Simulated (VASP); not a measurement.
# In16B (a cell with a defect) in VASP: a series of runs, part 2 of 2

VASP 6.6.1.

## (4) Single point, PBEsol

Input file INCAR:

```
PREC = Accurate ; ENCUT = 520
EDIFF = 1E-6 ; ISMEAR = -1
SIGMA = 0.15 ; LREAL = Auto
LASPH = T ; NELM = 60
ALGO = Normal ; ISIF = 2
LWAVE = F ; LCHARG = F
GGA = PS ; NBANDS = 120
```

Input file KPOINTS:

```
Automatic mesh
0
Gamma
  2 2 1
```

Input file POSCAR:

```
In16B
1.0
    6.4300000000      0.0000000000      0.0000000000
    0.0000000000      6.4300000000      0.0000000000
    0.0000000000      0.0000000000      9.8640000000
In B
16 1
Direct
    0.1420062208      0.0397511664      0.0495640714
    0.6460031104      0.1488024883     -0.0424979724
    0.1918351477      0.5176205288      0.0174878345
    0.0348367030     -0.0385069984      0.5287611517
    0.1402021773      0.2666718507      0.3381893755
    0.7146189736      0.5547744946      0.0601885645
    0.4793623639     -0.0624727838      0.5192112733
    0.7527371695      0.0319595645      0.2746958637
    0.1567651633      0.5776516330      0.5749290349
    0.3591601866      0.8613219285      0.2500000000
    0.3102332815      0.2252877138      0.7383211679
    0.5229860031      0.4106065319      0.4607157340
    0.8758786936      0.5746500778      0.3170721817
    0.8544945568      0.3364230171      0.7377128954
   -0.0638413686      0.7983981337      0.7960056772
    0.4755676516      0.8032348367      0.7727493917
    0.4757698289      0.8154276827      0.0114862125
```

Potentials or basis: VASP PAW PBE potentials, release 64 (In_d, B).

Started as:

```console
> cat potpaw_PBE.64/In_d/POTCAR potpaw_PBE.64/B/POTCAR > POTCAR
> mpirun -np 1 vasp_std > vasp.out
```

OUTCAR:

```text
PREC = Accurate
   ENCUT = 520
   EDIFF = 1E-6
   ISMEAR = -1
   LREAL = Auto
   LASPH = T
   NELM = 60
   ISIF = 2
   GGA = PS

 ion  position               nearest neighbor table
   1  0.142  0.040  0.050-  17 2.61  10 2.68   3 3.11   5 3.20  15 3.23   8 3.35   3 3.39   2 3.39
                             2 3.44  11 3.47  16 3.79
   2  0.646  0.149  0.958-  17 2.47  14 2.82   6 2.83  16 3.08  11 3.09   8 3.29  15 3.33   1 3.39
                             1 3.44   3 3.81  10 3.89   6 3.98
   3  0.192  0.518  0.017-  17 2.65   1 3.11   6 3.11  15 3.28  10 3.36   1 3.39   6 3.40  11 3.42
                            16 3.54   5 3.57  13 3.60  14 3.70   2 3.81
   4  0.035  0.961  0.529-   9 2.63   5 2.80   7 2.86  15 2.91   8 3.13  11 3.21  14 3.38  13 3.40
                            10 3.51   7 3.58  16 3.85
   5  0.140  0.267  0.338-  13 2.62   4 2.80  12 2.89   8 2.98   9 3.08  10 3.09   1 3.20   7 3.52
                             3 3.57
   6  0.715  0.555  0.060-  17 2.32  13 2.74   2 2.83   3 3.11  15 3.36   3 3.40  10 3.55  14 3.59
                            16 3.60   8 3.74   2 3.98   8 3.98
   7  0.479  0.938  0.519-  16 2.65  10 2.81   4 2.86   8 3.05  11 3.05  12 3.11   9 3.16  12 3.45
                             5 3.52   4 3.58  13 3.99
   8  0.753  0.032  0.275-  10 2.77   5 2.98   7 3.05  13 3.07   4 3.13   2 3.29   1 3.35  12 3.39
                            13 3.60   6 3.74   6 3.98
[... 696 lines left out ...]
    117      10.0123      0.00000
 [bands above 117 left out]

------------------------ aborting loop because EDIFF is reached ----------------------------------------

  FORCE on cell =-STRESS in cart. coord.  units (eV):
  Direction    XX          YY          ZZ          XY          YZ          ZX
  --------------------------------------------------------------------------------------
  -------------------------------------------------------------------------------------
  Total       13.2749061     12.8575178     23.4268707     -3.5618902     -3.1490780      1.5521160
  in kB       52.1515273     50.5117840     92.0343298    -13.9931698    -12.3714042      6.0976113
  external PRESSURE =      64.8992137 kB  Pullay stress =       0.0000000 kB

 VOLUME and BASIS-vectors are now :
 -----------------------------------------------------------------------------
  energy-cutoff  :      520.00
  volume of cell :      407.83
      direct lattice vectors                 reciprocal lattice vectors
     6.430000000  0.000000000  0.000000000     0.155520995  0.000000000  0.000000000
     0.000000000  6.430000000  0.000000000     0.000000000  0.155520995  0.000000000
     0.000000000  0.000000000  9.864000000     0.000000000  0.000000000  0.101378751

 POSITION                                       TOTAL-FORCE (eV/Angst)
 -----------------------------------------------------------------------------------
      0.91310      0.25560      0.48890        -0.726286      0.472141     -1.262541
      4.15380      0.95680      9.44480        -0.290550     -0.514829      1.004528
      1.23350      3.32830      0.17250         0.103348      0.118061     -0.021772
      0.22400      6.18240      5.21570        -1.453864      1.191258     -0.260089
      0.90150      1.71470      3.33590         0.931793     -0.373815     -0.443714
      4.59500      3.56720      0.59370        -0.144631      0.154795     -0.600052
[... 9 lines left out ...]
      3.05790      5.16480      7.62240         0.014936     -1.074160      1.498482
      3.05920      5.24320      0.11330        -0.128657      0.181523     -0.154064
 -----------------------------------------------------------------------------------
    total drift:                               -0.020658      0.012365      0.017398

  FREE ENERGIE OF THE ION-ELECTRON SYSTEM (eV)
  ---------------------------------------------------
  free  energy   TOTEN  =       -49.1508806107 eV

  energy  without entropy=      -48.5833736186  energy(sigma->0) =      -48.86712711
```

stdout:

```text
POSCAR found type information on POSCAR InB
 POSCAR found :  2 types and      17 ions
 scaLAPACK will be used
 -----------------------------------------------------------------------------
|                                                                             |
|                                                                             |
|     You enforced a specific xc type in the INCAR file but a different       |
|     I HOPE YOU KNOW WHAT YOU ARE DOING!                                     |
|                                                                             |
 -----------------------------------------------------------------------------

 LDA part: xc-table for (Slater+PW92), standard interpolation
 POSCAR, INCAR and KPOINTS ok, starting setup
 FFT: planning ... GRIDC
 FFT: planning ... GRID_SOFT
 FFT: planning ... GRID
 WAVECAR not read
 entering main loop
```

Wall time 3.3 min (1 thread of Intel Xeon Platinum 8488C (Sapphire Rapids), shared host); peak memory 0.48 GiB.

What came out:

```
Free energy            : -49.1509 eV
Pressure               : 6.5 GPa
Largest force          : 1.897 eV/Å
Band gap on the k mesh : zero (an odd number of electrons rules out a gap without spin polarisation)
```

Forces on the atoms (eV/Å):
```
In  -0.726  0.472 -1.263
In  -0.291 -0.515  1.005
In   0.103  0.118 -0.022
In  -1.454  1.191 -0.260
In   0.932 -0.374 -0.444
In  -0.145  0.155 -0.600
In   1.019  0.398 -0.736
In   0.546  0.262 -0.430
In  -0.051 -1.194 -0.004
In   0.012 -1.161  0.077
In   0.119  0.550  0.387
In   0.625 -0.098  0.154
In  -0.335  1.086  0.443
In  -0.210 -0.140 -0.699
In  -0.031  0.142  1.046
In   0.015 -1.074  1.498
B   -0.129  0.182 -0.154
```

Levels at points of the mesh, in eV from the Fermi level:
| k point | band 103 | band 104 | band 105 | band 106 | band 107 | band 108 |
| --- | --- | --- | --- | --- | --- | --- |
| (0.00, 0.00, 0.00) | -1.13 | -0.97 | -0.59 | -0.37 | -0.18 | 0.00 |
| (0.50, 0.00, 0.00) | -1.08 | -0.38 | -0.19 | 0.32 | 0.44 | 0.84 |
| (0.00, 0.50, 0.00) | -1.15 | -0.74 | -0.07 | 0.13 | 0.53 | 0.62 |
| (0.50, 0.50, 0.00) | -0.50 | -0.38 | -0.01 | 0.28 | 0.49 | 0.63 |

Caveat: the k points lie up to 0.64 Å⁻¹ apart, too coarse for converged energies and pressures of a metal; the atoms stand as in a frame of molecular dynamics; the PAW data sets were made with another functional, which shifts forces and pressure a little; spin-orbit coupling is left out, which moves the levels of the heavy elements.

## (5) Overview

```tsv
cell	gap on the mesh (eV)	pressure (GPa)	largest force (eV/Å)
as given, atomic positions A	none	6.1	2.30
as given, atomic positions B	none	7.0	3.03
as given, atomic positions C	none	6.5	1.90
```

Alike in all rows: task single point; level PBEsol; potentials or basis VASP PAW PBE potentials, release 64 (In_d, B); no spin polarisation; k mesh 2 × 2 × 1; cutoff (eV) 520; smearing fermi-dirac 0.15 eV.

Caveats: all runs use coarse meshes; the atoms stand as in a frame of molecular dynamics; the PAW data sets were made with another functional, which shifts forces and pressure a little; spin-orbit coupling is left out, which moves the levels of the heavy elements.

Total energies depend on the potentials used, so only differences within one code and one set of settings carry meaning.
